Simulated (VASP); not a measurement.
# GaBiAs2 with PBEsol: from relaxation to properties, part 2 of 4

Aim: relax GaBiAs2, then compute properties on the relaxed cell. The cell is invented: it takes the structure of COD entry 9008845, GaAs (space group 216 there), with some of its atoms replaced by other elements, volume scaled by an estimate. It may not be a known or stable phase.

VASP 6.6.1, plane waves and PAW; the level of theory is named at each step.

So far, gap on the k-mesh (eV): step 2 (rough relaxation of the start cell) 0.315. The relaxed cell has a = 4.060, c = 24.257 Å (conventional setting).

### Step 3. Full relaxation (PBEsol)

Level of this step: PBEsol; plane waves and PAW (Bi_d, As, Ga_d); invented cell (VASP).

Properties are meant for the cell that this level of theory prefers, so cell and atoms are relaxed first (ISIF = 3) until forces and stress are small; EDIFFG sets the threshold.

INCAR

```
SYSTEM = GaBiAs2
PREC = Accurate
ENCUT = 400
EDIFF = 1E-06
NELM = 100
ISMEAR = -1
SIGMA = 0.05
LREAL = .FALSE.
ALGO = Normal
GGA = PS
NBANDS = 25
LORBIT = 11
LWAVE = .FALSE.
LCHARG = .FALSE.
KPAR = 2
IBRION = 2
NSW = 60
ISIF = 3
EDIFFG = -0.01
```

POSCAR

```
GaBiAs2
1.0
    2.0300895673      1.1720733715      8.0857848635
   -2.0300895673      1.1720733715      8.0857848635
    0.0000000000     -2.3441455944      8.0857848316
Bi As Ga
1 2 1
Direct
    0.5008263833      0.5008263833      0.5008263833
    0.6401073562      0.6401073562      0.6401073561
    0.1068136394      0.1068136394      0.1068136395
    0.0022526211      0.0022526211      0.0022526210
```

KPOINTS

```
Automatic mesh
0
Gamma
7 7 7
0 0 0
```

The projector-augmented-wave data sets are Bi_d, As and Ga_d (PBE family, release 64).

Launch:

```sh
$ mpirun -np 2 vasp_std
```

Output:

```text
[banner, memory and clock lines left out]
running    2 mpi-ranks, on    1 nodes
 distrk:  each k-point on    1 cores,    2 groups
 distr:  one band on    1 cores,    1 groups

 POSCAR found type information on POSCAR BiAsGa
 POSCAR found :  3 types and       4 ions
 [... a notice as in an earlier step ...]

 LDA part: xc-table for (Slater+PW92), standard interpolation
 POSCAR, INCAR and KPOINTS ok, starting setup
 FFT: planning ... GRIDC
 FFT: planning ... GRID_SOFT
 FFT: planning ... GRID
 WAVECAR not read
 entering main loop
       N       E                     dE             d eps       ncg     rms          rms(c)
DAV:   1     0.278809423787E+03    0.27881E+03   -0.16451E+04  2256   0.154E+03
DAV:   2     0.117591525158E+02   -0.26705E+03   -0.26236E+03  2312   0.378E+02
DAV:   3    -0.173914828732E+02   -0.29151E+02   -0.28764E+02  2888   0.129E+02
DAV:   4    -0.183439224192E+02   -0.95244E+00   -0.95040E+00  2516   0.256E+01
DAV:   5    -0.183755104324E+02   -0.31588E-01   -0.31579E-01  3160   0.436E+00    0.396E+00
DAV:   6    -0.177515883502E+02    0.62392E+00   -0.19062E+00  2914   0.850E+00    0.213E+00
DAV:   7    -0.177120116937E+02    0.39577E-01   -0.41172E-01  2686   0.285E+00    0.102E+00
DAV:   8    -0.177046406780E+02    0.73710E-02   -0.48163E-02  2608   0.159E+00    0.379E-01
DAV:   9    -0.177038835276E+02    0.75715E-03   -0.77963E-03  2807   0.650E-01    0.107E-01
DAV:  10    -0.177039695919E+02   -0.86064E-04   -0.95589E-04  2737   0.222E-01    0.495E-02
DAV:  11    -0.177040585038E+02   -0.88912E-04   -0.15628E-04  2953   0.838E-02    0.155E-02
DAV:  12    -0.177040656405E+02   -0.71366E-05   -0.31711E-05  2742   0.319E-02    0.113E-02
DAV:  13    -0.177040675424E+02   -0.19020E-05   -0.64892E-06  2219   0.164E-02    0.235E-03
DAV:  14    -0.177040680247E+02   -0.48225E-06   -0.80332E-07  1777   0.567E-03
   1 F= -.17704068E+02 E0= -.17700978E+02  d E =-.177041E+02
 curvature:   0.00 expect dE= 0.000E+00 dE for cont linesearch  0.000E+00
 trial: gam= 0.00000 g(F)=  0.157E-02 g(S)=  0.363E-02 ort = 0.000E+00 (trialstep = 0.100E+01)
 search vector abs. value=  0.520E-02
 bond charge predicted
       N       E                     dE             d eps       ncg     rms          rms(c)
DAV:   1    -0.177297561404E+02   -0.25689E-01   -0.86502E-01  3074   0.838E+00    0.796E-01
DAV:   2    -0.177132076816E+02    0.16548E-01   -0.43873E-02  2733   0.292E+00    0.395E-01
DAV:   3    -0.177079340363E+02    0.52736E-02   -0.13955E-02  3086   0.135E+00    0.946E-02
DAV:   4    -0.177078477266E+02    0.86310E-04   -0.20255E-03  2468   0.406E-01    0.369E-02
DAV:   5    -0.177078366307E+02    0.11096E-04   -0.14866E-04  2900   0.129E-01    0.110E-02
DAV:   6    -0.177078374744E+02   -0.84369E-06   -0.28771E-05  2633   0.629E-02    0.392E-03
DAV:   7    -0.177078372703E+02    0.20408E-06   -0.27343E-06  2016   0.182E-02
   2 F= -.17707837E+02 E0= -.17704719E+02  d E =-.376925E-02
[... from here on, the cycles between the ionic steps are left out ...]
   3 F= -.17708810E+02 E0= -.17705651E+02  d E =-.474233E-02
   4 F= -.17709587E+02 E0= -.17706381E+02  d E =-.776362E-03
   5 F= -.17709638E+02 E0= -.17706443E+02  d E =-.827990E-03
   6 F= -.17709638E+02 E0= -.17706440E+02  d E =-.827389E-03
   7 F= -.17710041E+02 E0= -.17706826E+02  d E =-.403581E-03
   8 F= -.17710214E+02 E0= -.17706983E+02  d E =-.576678E-03
   9 F= -.17710148E+02 E0= -.17706882E+02  d E =-.510500E-03
  10 F= -.17710254E+02 E0= -.17707011E+02  d E =-.616256E-03
  11 F= -.17710400E+02 E0= -.17707144E+02  d E =-.146302E-03
  12 F= -.17710480E+02 E0= -.17707204E+02  d E =-.226469E-03
  13 F= -.17710525E+02 E0= -.17707222E+02  d E =-.441891E-04
 trial-energy change:   -0.000044  1 .order   -0.000040   -0.000109    0.000028
 step:   1.4654(harm=  1.4654)  dis= 0.00243  next Energy=   -17.710524 (dE=-0.433E-04)
 bond charge predicted
       N       E                     dE             d eps       ncg     rms          rms(c)
DAV:   1    -0.177105179425E+02    0.73233E-05   -0.35697E-03  2624   0.342E-01    0.123E-02
DAV:   2    -0.177105281528E+02   -0.10210E-04   -0.13750E-04  2960   0.939E-02    0.775E-03
DAV:   3    -0.177105266136E+02    0.15392E-05   -0.48139E-06  2133   0.237E-02    0.297E-03
DAV:   4    -0.177105264862E+02    0.12745E-06   -0.10828E-06  1204   0.100E-02
  14 F= -.17710526E+02 E0= -.17707230E+02  d E =-.460181E-04
 curvature:  -1.19 expect dE=-0.267E-04 dE for cont linesearch -0.344E-06
 trial: gam= 0.22626 g(F)=  0.869E-05 g(S)=  0.137E-04 ort = 0.527E-05 (trialstep = 0.177E+01)
 search vector abs. value=  0.297E-04
 reached required accuracy - stopping structural energy minimisation
```

Run time: 23 min. Hardware: 2 MPI ranks of AMD EPYC 7R43, shared host; peak memory 0.99 GiB; 46 min of CPU time.

From OUTCAR (step 3):

```text
  LATTYP: Found a trigonal (rhomboedric) cell.
 ALAT       =     8.4187253488
 COS(alpha) =     0.8837031787

The static configuration has the point symmetry C_3v.

 Found     44 irreducible k-points:

   k-points           NKPTS =     44   k-points in BZ     NKDIM =     44   number of bands    NBANDS=     25

   dimension x,y,z NGX =    56 NGY =   56 NGZ =   56
   dimension x,y,z NGXF=   112 NGYF=  112 NGZF=  112

   ENCUT  =  400.0 eV  29.40 Ry    5.42 a.u.  13.73 13.73 13.73*2*pi/ulx,y,z

   NELECT =      38.0000    total number of electrons

 E-fermi :   4.0223

 k-point     1 :       0.0000    0.0000    0.0000
  band No.  band energies     occupation
    ...
     15       2.2430      2.00000
     16       2.7822      2.00000
     17       2.7822      2.00000
     18       3.6298      1.99922
     19       3.6298      1.99922
     20       4.7257      0.00000
     21       5.4497      0.00000
     22       6.1258      0.00000
     23       6.1258      0.00000
     24       8.3928      0.00000
    ...

 k-point     2 :       0.1429    0.0000    0.0000
  band No.  band energies     occupation
    ...
     15       1.2973      2.00000
     16       2.3256      2.00000
     17       2.4338      2.00000
     18       2.9215      2.00000
     19       3.2131      2.00000
     20       5.0423      0.00000
     21       6.0773      0.00000
     22       6.5102      0.00000
     23       6.6471      0.00000
     24       8.2210      0.00000
    ...

  Total       -0.0226601     -0.0226601      0.0104507      0.0000000      0.0000000      0.0000000
  in kB       -0.3179372     -0.3179373      0.1466303      0.0000000      0.0000000      0.0000000
  external PRESSURE =      -0.1630814 kB  Pullay stress =       0.0000000 kB

  energy-cutoff  :      400.00
  volume of cell :      114.19
      direct lattice vectors                 reciprocal lattice vectors
     2.016164446  1.164033692  8.109399228     0.247995644  0.143180324  0.041104559
    -2.016164446  1.164033692  8.109399228    -0.247995644  0.143180324  0.041104559
     0.000000000 -2.328066242  8.109399196     0.000000000 -0.286360648  0.041104579

 POSITION                                       TOTAL-FORCE (eV/Angst)
 -----------------------------------------------------------------------------------
      0.00000      0.00000     12.21250         0.000000      0.000000      0.001795
      0.00000      0.00000     15.54280        -0.000000     -0.000000     -0.002578
      0.00000      0.00000      2.60088         0.000000      0.000000      0.009608
      0.00000      0.00000      0.05407        -0.000000     -0.000000     -0.008825
 -----------------------------------------------------------------------------------
    total drift:                               -0.000000     -0.000020      0.001651

  FREE ENERGIE OF THE ION-ELECTRON SYSTEM (eV)
  ---------------------------------------------------
  free  energy   TOTEN  =       -17.7105264862 eV

  energy  without entropy=      -17.7039334018  energy(sigma->0) =      -17.70722994

 total charge
# of ion       s       p       d       tot
------------------------------------------
    1        1.556   1.298   9.929  12.783
    2        1.237   1.526   0.025   2.787
    3        1.272   1.435   0.031   2.738
    4        0.898   0.758   9.993  11.648
--------------------------------------------------
tot          4.962   5.017  19.977  29.956

[... 2 parts as in an earlier step ...]

[... 7 further parts left out ...]
```

The k-mesh is coarse for a metal.

Relaxation path:

```tsv
step	energy less that of the first step (eV)	largest force (eV/Å)	pressure (GPa)	volume (Å³)
1	0.0000	0.1435	-0.24	115.44
2	-0.0038	0.1105	0.04	114.72
3	-0.0047	0.0969	0.22	114.19
4	-0.0055	0.0751	-0.15	114.70
5	-0.0056	0.0622	-0.05	114.59
6	-0.0056	0.0592	-0.08	114.61
7	-0.0060	0.0366	-0.03	114.51
8	-0.0061	0.0176	-0.02	114.44
9	-0.0061	0.0308	0.00	114.29
10	-0.0062	0.0177	-0.02	114.39
11	-0.0063	0.0174	0.00	114.29
12	-0.0064	0.0239	0.02	114.14
13	-0.0065	0.0133	-0.05	114.20
14	-0.0065	0.0096	-0.02	114.19
```

```tsv
conventional cell, symmetrised	before	after	change
a (Å)	4.060	4.032	-0.7 %
b (Å)	4.060	4.032	-0.7 %
c (Å)	24.257	24.328	+0.3 %
volume (Å³/atom)	28.86	28.55	-1.1 %
```

The atoms that moved most (Å, as changes of fractional coordinates times the final cell):

```tsv
atom	dx	dy	dz	length
As2	0.000	0.000	-0.030	0.030
Bi1	0.000	0.000	0.028	0.028
```

Final coordinates:

```cif
data_structure
_symmetry_space_group_name_H-M 'P 1'
_symmetry_Int_Tables_number 1
_cell_length_a 8.4370
_cell_length_b 8.4370
_cell_length_c 8.4370
_cell_angle_alpha 27.651
_cell_angle_beta 27.651
_cell_angle_gamma 27.651
_cell_volume 114.19
loop_
_atom_site_label
_atom_site_type_symbol
_atom_site_fract_x
_atom_site_fract_y
_atom_site_fract_z
_atom_site_occupancy
Bi1 Bi 0.50199 0.50199 0.50199 1
As2 As 0.63888 0.63888 0.63888 1
As3 As 0.10691 0.10691 0.10691 1
Ga4 Ga 0.00222 0.00222 0.00222 1
```

Numbers from this step:

- irreducible k-points: 44
- free energy (TOTEN): -17.71 eV
- energy at zero smearing: -17.71 eV
- Fermi energy: 4.022 eV
- pressure: -0.01631 GPa
- metallic: yes
- SCF cycles over all ionic steps: 85

It ends with a largest force of 0.010 eV/Å and a pressure of -0.02 GPa.

### Step 4. Second relaxation

The basis stayed that of the start cell while the cell moved. A rerun from the cell reached resets it; the error of the finite cutoff stays.

INCAR is that of step 3.

POSCAR

```
GaBiAs2
1.0
    2.0161644464      1.1640336925      8.1093992282
   -2.0161644464      1.1640336925      8.1093992282
    0.0000000000     -2.3280662423      8.1093991959
Bi As Ga
1 2 1
Direct
    0.5019893683      0.5019893683      0.5019893683
    0.6388801681      0.6388801681      0.6388801680
    0.1069079208      0.1069079208      0.1069079209
    0.0022225428      0.0022225428      0.0022225427
```

KPOINTS is that of step 3.

Launch:

```sh
$ mpirun -np 2 vasp_std
```

Output:

```text
[... set-up lines as in an earlier step ...]
 entering main loop
       N       E                     dE             d eps       ncg     rms          rms(c)
DAV:   1     0.277171191464E+03    0.27717E+03   -0.16514E+04  2296   0.154E+03
DAV:   2     0.103415801049E+02   -0.26683E+03   -0.26195E+03  2385   0.379E+02
DAV:   3    -0.174542765185E+02   -0.27796E+02   -0.27374E+02  2812   0.128E+02
DAV:   4    -0.183518731640E+02   -0.89760E+00   -0.89487E+00  2674   0.252E+01
DAV:   5    -0.183792858332E+02   -0.27413E-01   -0.27405E-01  3005   0.406E+00    0.397E+00
DAV:   6    -0.177603397240E+02    0.61895E+00   -0.18743E+00  2900   0.850E+00    0.213E+00
DAV:   7    -0.177175191818E+02    0.42821E-01   -0.39964E-01  2716   0.287E+00    0.102E+00
DAV:   8    -0.177102020269E+02    0.73172E-02   -0.48738E-02  2639   0.156E+00    0.381E-01
DAV:   9    -0.177094725397E+02    0.72949E-03   -0.71139E-03  2787   0.627E-01    0.101E-01
DAV:  10    -0.177095542889E+02   -0.81749E-04   -0.89933E-04  2636   0.218E-01    0.482E-02
DAV:  11    -0.177096310587E+02   -0.76770E-04   -0.15056E-04  2829   0.860E-02    0.168E-02
DAV:  12    -0.177096371546E+02   -0.60958E-05   -0.24913E-05  2871   0.317E-02    0.110E-02
DAV:  13    -0.177096387424E+02   -0.15879E-05   -0.66615E-06  2202   0.175E-02    0.235E-03
DAV:  14    -0.177096391228E+02   -0.38038E-06   -0.74159E-07  1662   0.629E-03
   1 F= -.17709639E+02 E0= -.17706343E+02  d E =-.177096E+02
 curvature:   0.00 expect dE= 0.000E+00 dE for cont linesearch  0.000E+00
 trial: gam= 0.00000 g(F)=  0.791E-05 g(S)=  0.320E-04 ort = 0.000E+00 (trialstep = 0.100E+01)
 search vector abs. value=  0.399E-04
 reached required accuracy - stopping structural energy minimisation
```

It took 4.1 min on 2 MPI ranks; peak memory 0.88 GiB.

From OUTCAR (step 4):

```text
  LATTYP: Found a trigonal (rhomboedric) cell.
 ALAT       =     8.4369573517
 COS(alpha) =     0.8857883717

The static configuration has the point symmetry C_3v.

 Found     44 irreducible k-points:

   ENCUT  =  400.0 eV  29.40 Ry    5.42 a.u.  13.76 13.76 13.76*2*pi/ulx,y,z

   NELECT =      38.0000    total number of electrons

 E-fermi :   4.0222

 k-point     1 :       0.0000    0.0000    0.0000
  band No.  band energies     occupation
    ...
     15       2.2429      2.00000
     16       2.7821      2.00000
     17       2.7821      2.00000
     18       3.6297      1.99922
     19       3.6297      1.99922
     20       4.7256      0.00000
     21       5.4497      0.00000
     22       6.1258      0.00000
     23       6.1258      0.00000
     24       8.3927      0.00000
    ...

 k-point     2 :       0.1429    0.0000    0.0000
  band No.  band energies     occupation
    ...
     15       1.2972      2.00000
     16       2.3256      2.00000
     17       2.4337      2.00000
     18       2.9214      2.00000
     19       3.2130      2.00000
     20       5.0423      0.00000
     21       6.0772      0.00000
     22       6.5101      0.00000
     23       6.6471      0.00000
     24       8.2209      0.00000
    ...

  Total       -0.0363876     -0.0363877     -0.0014560     -0.0000000     -0.0000000      0.0000000
  in kB       -0.5105441     -0.5105443     -0.0204294     -0.0000000     -0.0000000      0.0000000
  external PRESSURE =      -0.3471726 kB  Pullay stress =       0.0000000 kB

  energy-cutoff  :      400.00
  volume of cell :      114.19
      direct lattice vectors                 reciprocal lattice vectors
     2.016164446  1.164033693  8.109399228     0.247995644  0.143180324  0.041104559
    -2.016164446  1.164033693  8.109399228    -0.247995644  0.143180324  0.041104559
     0.000000000 -2.328066242  8.109399196     0.000000000 -0.286360648  0.041104579

 POSITION                                       TOTAL-FORCE (eV/Angst)
 -----------------------------------------------------------------------------------
      0.00000      0.00000     12.21250         0.000000      0.000000      0.000778
      0.00000      0.00000     15.54280         0.000000     -0.000000     -0.002457
      0.00000      0.00000      2.60088         0.000000      0.000000      0.009667
      0.00000      0.00000      0.05407         0.000000     -0.000000     -0.007987
 -----------------------------------------------------------------------------------
    total drift:                                0.000000     -0.000020      0.001215

  FREE ENERGIE OF THE ION-ELECTRON SYSTEM (eV)
  ---------------------------------------------------
  free  energy   TOTEN  =       -17.7096391228 eV

  energy  without entropy=      -17.7030462144  energy(sigma->0) =      -17.70634267

 total charge
# of ion       s       p       d       tot
------------------------------------------
    1        1.556   1.298   9.929  12.783
    2        1.237   1.526   0.025   2.787
    3        1.272   1.436   0.031   2.738
    4        0.898   0.758   9.993  11.648
--------------------------------------------------
tot          4.962   5.017  19.977  29.956

[... 4 parts as in an earlier step ...]

[... 7 further parts left out ...]
```

Little changed from the start: no atom moved by 0.005 Å and no cell edge by 0.1 %.

Numbers from this step:

```
pressure                        : -0.03472 GPa
SCF cycles over all ionic steps : 14
```

It ends with a largest force of 0.010 eV/Å and a pressure of -0.03 GPa. The volume moved by under 0.01 %: the run met its threshold at the first step.

(Part 2 of 4 ends here.)

[Lines on the potential files, build, host, timing and source positions are cut from VASP's logs without a mark.]

[Logs are printed without paths, hosts, clocks, repeated set-up lines and the standing remarks that a program may print on its own settings, such as how far it seeks lower states.]

[Hosts, paths, dates, database ids (printed as entryN), source tags and the programs' standing remarks are cut or masked in the printed files.]

[A measured line is paired with the nearest computed mode of its activity, which favours agreement.]

[In band tables of VASP the shares of atoms and orbitals are scaled to a sum of 1 inside the atoms' spheres.]
